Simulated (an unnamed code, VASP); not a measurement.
**CeP2Pd2: VASP beside the unnamed code**

Aim: how closely do two programs agree when they are given the same cell, functional and k mesh? The cell is taken from a series of VASP runs on this material, whose earlier steps may have relaxed, scaled or displaced it; both programs get it as it stands.

Calculated with the unnamed code; plane waves, with VASP 6.6.1 beside it; single point at LDA, single point at r2SCAN and single point at PBEsol, DFT+U.

In doubt: a part-filled 4f shell, where there is one, can sit in one of many states, so energies may not be the lowest and differences between runs may mislead; derivatives with an open 4f shell can jump between states, which bears on forces and vibrations.

## Step 1: The starting structure

It takes space group I4/mmm (No. 139, tetragonal). Conventional cell: a = 4.136 Å, b = 4.136 Å, c = 10.032 Å, α = 90.00°, β = 90.00°, γ = 90.00°. Ce has 8 P at 3.13 Å and 8 Pd at 3.25 Å nearest. Pd has 4 P at 2.49 Å and 4 Pd at 2.92 Å and 4 Ce at 3.25 Å nearest. P has 1 P at 2.24 Å and 4 Pd at 2.49 Å and 4 Ce at 3.13 Å nearest. Farther neighbours are not listed.

## Step 2: VASP: single point, LDA

With cell and atoms fixed, the geometry can't cause a difference; cores, projectors, grids and the points listed under the comparison can.

Lines of VASP's logs that name or quote its potential files are left out.

The input, INCAR:

```
SYSTEM = CeP2Pd2
PREC = Accurate
ENCUT = 400
EDIFF = 1E-06
NELM = 150
ISMEAR = 1
SIGMA = 0.1
LREAL = .FALSE.
ALGO = Normal
GGA = CA
NBANDS = 29
ISPIN = 2
MAGMOM = 1 0 0 0 0
LMAXMIX = 6
AMIX = 0.2
BMIX = 1E-04
AMIX_MAG = 0.8
BMIX_MAG = 1E-04
LORBIT = 11
LWAVE = .FALSE.
LCHARG = .FALSE.
KPAR = 4
```

The input, POSCAR:

```
CeP2Pd2
1.0
   -2.0679780700      2.0679780700      5.0159599700
    2.0679780700     -2.0679780700      5.0159599700
    2.0679780700      2.0679780700     -5.0159599700
Ce Pd P
1 2 2
Direct
    0.0000000000      0.0000000000      0.0000000000
    0.2500000000      0.7500000000      0.5000000000
    0.7500000000      0.2500000000      0.5000000000
    0.6114429700      0.6114429700      0.0000000000
    0.3885570300      0.3885570300      0.0000000000
```

The input, KPOINTS:

```
Automatic mesh
0
Gamma
10 10 10
0 0 0
```

PAW data sets: Ce, Pd and P (LDA family, release 64).

On the command line:

```bash
mpirun -np 4 vasp_std
```

Numbers of over 12 decimals in the logs are rounded to 6 here.

The program printed:

```text
[banner, memory and clock lines left out]
running    4 mpi-ranks, on    1 nodes
 distrk:  each k-point on    1 cores,    4 groups
 distr:  one band on    1 cores,    1 groups

 POSCAR found type information on POSCAR CePdP
 POSCAR found :  3 types and       5 ions
 LDA part: xc-table for (Slater(with rela. corr.)+CA(PZ))
 , standard interpolation
 POSCAR, INCAR and KPOINTS ok, starting setup
 FFT: planning ... GRIDC
 FFT: planning ... GRID_SOFT
 FFT: planning ... GRID
 WAVECAR not read
 entering main loop
       N       E                     dE             d eps       ncg     rms          rms(c)
DAV:   1     0.267564040375E+03    0.26756E+03   -0.15596E+04 11840   0.128E+03
DAV:   2    -0.139505858026E+01   -0.26896E+03   -0.24957E+03 13654   0.283E+02
DAV:   3    -0.365861702660E+02   -0.35191E+02   -0.32338E+02 15958   0.966E+01
DAV:   4    -0.379746908168E+02   -0.13885E+01   -0.13584E+01 16921   0.185E+01
DAV:   5    -0.380460232833E+02   -0.71332E-01   -0.71221E-01 19224   0.374E+00    0.351E+02
DAV:   6    -0.379940720487E+02    0.51951E-01   -0.11819E+01 17432   0.231E+01    0.271E+02
DAV:   7    -0.164018102467E+03   -0.12602E+03   -0.50638E+02 16196   0.673E+01    0.178E+03
DAV:   8    -0.143718239476E+03    0.20300E+02   -0.18878E+01 16268   0.264E+01    0.123E+03
DAV:   9    -0.392827871594E+02    0.10444E+03   -0.58767E+01 15134   0.528E+01    0.153E+02
DAV:  10    -0.379885884203E+02    0.12942E+01   -0.29379E+01 19952   0.394E+01    0.320E+02
DAV:  11    -0.382270981127E+02   -0.23851E+00   -0.23969E+00 18930   0.649E+00    0.363E+02
DAV:  12    -0.375876356376E+02    0.63946E+00   -0.36111E-01 17125   0.438E+00    0.212E+02
DAV:  13    -0.370010825969E+02    0.58655E+00   -0.29945E+00 16001   0.804E+00    0.289E+02
DAV:  14    -0.370374524113E+02   -0.36370E-01   -0.75389E-01 16153   0.835E+00    0.105E+02
[...]
DAV:  30    -0.368746923247E+02    0.21815E-03   -0.14856E-04 18313   0.882E-02    0.497E+00
DAV:  31    -0.368744821469E+02    0.21018E-03   -0.10434E-04 15760   0.631E-02    0.508E+00
DAV:  32    -0.368744036806E+02    0.78466E-04   -0.18128E-04 16326   0.872E-02    0.939E-01
DAV:  33    -0.368744123265E+02   -0.86459E-05   -0.10492E-04 17345   0.633E-02    0.139E-01
DAV:  34    -0.368744182023E+02   -0.58758E-05   -0.19939E-05 18900   0.250E-02    0.184E-01
DAV:  35    -0.368744216827E+02   -0.34804E-05   -0.63253E-06 14457   0.159E-02    0.849E-02
DAV:  36    -0.368744234045E+02   -0.17218E-05   -0.18771E-06  9386   0.825E-03    0.112E-01
DAV:  37    -0.368744239287E+02   -0.52416E-06   -0.55627E-07  6435   0.529E-03
   1 F= -.36874424E+02 E0= -.36876774E+02  d E =0.704970E-02  mag=     0.3355
```

From OUTCAR (step 2):

```text
ion  position               nearest neighbor table
   1  0.000  0.000  0.000-   3 3.25   2 3.25   2 3.25   3 3.25   2 3.25   3 3.25   3 3.25   2 3.25

  LATTYP: Found a body centered tetragonal cell.
 ALAT       =     4.1359561400
 C/A-ratio  =     2.4255382795

 Subroutine GETGRP returns: Found 16 space group operations
 (whereof 16 operations were pure point group operations)

The static configuration has the point symmetry D_4h.

 Found    102 irreducible k-points:

   k-points           NKPTS =    102   k-points in BZ     NKDIM =    102   number of bands    NBANDS=     29

   dimension x,y,z NGX =    40 NGY =   40 NGZ =   40
   dimension x,y,z NGXF=    80 NGYF=   80 NGZF=   80

   ENCUT  =  400.0 eV  29.40 Ry    5.42 a.u.   9.47  9.47  9.47*2*pi/ulx,y,z

   NELECT =      42.0000    total number of electrons

 k-points in reciprocal lattice and weights: Automatic mesh
   0.00000000  0.00000000  0.00000000       0.001
   0.10000000 -0.00000000  0.00000000       0.008
   0.20000000 -0.00000000  0.00000000       0.008
   0.30000000  0.00000000  0.00000000       0.008
   0.40000000  0.00000000 -0.00000000       0.008
   0.50000000  0.00000000  0.00000000       0.004
   0.10000000  0.10000000  0.00000000       0.008
   0.20000000  0.10000000  0.00000000       0.016
   0.30000000  0.10000000  0.00000000       0.016
[...]
-0.40000000 -0.40000000  0.40000000       0.002
   0.50000000  0.50000000  0.50000000       0.001

 average (electrostatic) potential at core
       1 -72.9180       2 -71.4477       3 -71.4477       4 -80.6455       5 -80.6455

 E-fermi :   9.8972

 spin component 1
 k-point     1 :       0.0000    0.0000    0.0000
  band No.  band energies     occupation
    ...
     18       7.7989      1.00000
     19       8.6263      1.00000
     20       8.6514      1.00000
     21       8.9156      1.00000
     22       8.9156      1.00000
     23      10.0322     -0.03344
     24      10.0666     -0.01881
     25      10.1138     -0.00450
     26      10.1588     -0.00068
     27      10.1588     -0.00068
    ...

 k-point     2 :       0.1000   -0.0000    0.0000
  band No.  band energies     occupation
    ...
     18       7.7328      1.00000
     19       8.4431      1.00000
     20       8.7255      1.00000
     21       8.9277      1.00000
     22       9.2535      1.00000
     23      10.0392     -0.03101
     24      10.0818     -0.01271
     25      10.1204     -0.00352
     26      10.1540     -0.00085
     27      10.1620     -0.00058
    ...

 k-point     3 :       0.2000   -0.0000    0.0000
  band No.  band energies     occupation
    ...
     18       7.4990      1.00000
     19       8.3669      1.00000
     20       8.5753      1.00000
     21       9.2744      1.00000
     22       9.6467      1.00113
     23      10.0483     -0.02715
     24      10.1157     -0.00421
     25      10.1235     -0.00313
     26      10.1752     -0.00030
     27      10.1919     -0.00013
    ...

 k-point     4 :       0.3000    0.0000    0.0000
  band No.  band energies     occupation
    ...
     18       7.2947      1.00000
     19       8.3574      1.00000
     20       8.5756      1.00000
     21       9.6342      1.00064
     22       9.8660      0.75012
     23      10.0526     -0.02519
     24      10.1127     -0.00470
     25      10.1406     -0.00155
     26      10.2219     -0.00002
     27      10.2267     -0.00002
    ...

 k-point     5 :       0.4000    0.0000   -0.0000
  band No.  band energies     occupation
    ...
     17       6.6409      1.00000
     18       7.3087      1.00000
     19       8.2004      1.00000
     20       9.0498      1.00000
     21       9.7931      1.02890
     22       9.9436      0.15035
     23      10.0606     -0.02151
     24      10.1421     -0.00145
     25      10.1453     -0.00126
     26      10.1853     -0.00018
    ...

 k-point     6 :       0.5000    0.0000    0.0000
  band No.  band energies     occupation
    ...
     17       6.5230      1.00000
     18       7.3079      1.00000
     19       8.1450      1.00000
     20       9.3752      1.00000
     21       9.8290      0.95334
     22       9.9672      0.03998
     23      10.0697     -0.01748
     24      10.1407     -0.00154
     25      10.1724     -0.00035
     26      10.1965     -0.00010
    ...

  Total       -5.0816950     -5.0816950     -4.5372901      0.0000000     -0.0000000     -0.0000000
  in kB      -94.8884317    -94.8884317    -84.7229798      0.0000000     -0.0000000     -0.0000000
  external PRESSURE =     -91.4999478 kB  Pullay stress =       0.0000000 kB

  energy-cutoff  :      400.00
  volume of cell :       85.80
      direct lattice vectors                 reciprocal lattice vectors
    -2.067978070  2.067978070  5.015959970     0.000000000  0.241782061  0.099681816
     2.067978070 -2.067978070  5.015959970     0.241782061  0.000000000  0.099681816
     2.067978070  2.067978070 -5.015959970     0.241782061  0.241782061  0.000000000

 POSITION                                       TOTAL-FORCE (eV/Angst)
 -----------------------------------------------------------------------------------
      0.00000      0.00000      0.00000         0.000000      0.000000      0.000000
      2.06798      0.00000      2.50798         0.000000      0.000000      0.000000
      0.00000      2.06798      2.50798         0.000000      0.000000      0.000000
      0.00000      0.00000      6.13395        -0.000000     -0.000000      0.269374
      0.00000      0.00000      3.89797        -0.000000     -0.000000     -0.269374
 -----------------------------------------------------------------------------------
    total drift:                                0.000000     -0.000000     -0.000000

  FREE ENERGIE OF THE ION-ELECTRON SYSTEM (eV)
  ---------------------------------------------------
  free  energy   TOTEN  =       -36.8744239287 eV

  energy  without entropy=      -36.8814736322  energy(sigma->0) =      -36.87677383

 total charge
# of ion       s       p       d       f       tot
--------------------------------------------------
    1        2.003   5.708   0.803   1.092   9.606
    2        0.456   0.575   8.620   0.000   9.651
    3        0.456   0.575   8.620   0.000   9.651
    4        1.011   1.412   0.000   0.000   2.423
    5        1.011   1.412   0.000   0.000   2.423
--------------------------------------------------
tot          4.937   9.682  18.044   1.092  33.754

 magnetization (x)
# of ion       s       p       d       f       tot
--------------------------------------------------
    1       -0.000  -0.001   0.006   0.323   0.328
    2        0.000   0.000  -0.006   0.000  -0.005
    3        0.000   0.000  -0.006   0.000  -0.005
    4       -0.001  -0.003   0.000   0.000  -0.003
    5       -0.001  -0.003   0.000   0.000  -0.003
--------------------------------------------------
tot         -0.001  -0.006  -0.005   0.323   0.311

[... 6 further parts left out ...]
```

Without U or exact exchange, f electrons of an open shell come out too delocalised.

(Part 1 of 3 ends here.)

[Lines on the potential files, build, host, timing and source positions are cut from VASP's logs without a mark.]

[Logs are printed without paths, hosts, clocks, repeated set-up lines and the standing remarks that a program may print on its own settings, such as how far it seeks lower states.]

[Hosts, paths, dates, database ids (printed as entryN), source tags and the programs' standing remarks are cut or masked in the printed files.]
